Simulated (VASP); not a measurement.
A run of VASP 6.6.1 is set up as follows.

File INCAR:

```
SYSTEM = Au
PREC = Accurate
ENCUT = 520
EDIFF = 1E-6
ISMEAR = -1
SIGMA = 0.05
LREAL = .False.
LASPH = .True.
NELM = 80
ALGO = Fast
ISIF = 2
LWAVE = .False.
LCHARG = .True.
GGA = PS
LELF = .True.
LVHAR = .True.
NBANDS = 12
```

KPOINTS

```
regular mesh
0
Gamma
  11 11 11
  0 0 0
```

The input POSCAR:

```
Au
1.0
   -0.0203500000      2.0350000000      2.0350000000
    2.0350000000     -0.0203500000      2.0350000000
    2.0146500000      2.0146500000      0.0000000000
Au
1
Direct
    0.0000000000      0.0000000000      0.0000000000
```

Potentials or basis: VASP PAW PBE potentials, release 64 (Au).

Run with:

```bash
$ cat potpaw_PBE.64/Au/POTCAR > POTCAR
$ mpirun -np 1 vasp_std > vasp.out
```

(1) Estimate the band gap on the k mesh.

(2) What does it give for the pressure?

Answers

(1) none (metal or under the smearing width).

(2) 1.5 GPa.

Caveat: the PAW data sets were made with another functional, which shifts forces and pressure a little.

Time and hardware: the PBEsol single point behind this took 37 s on one MPI rank of Intel Xeon 8259CL. The host was shared with other jobs.
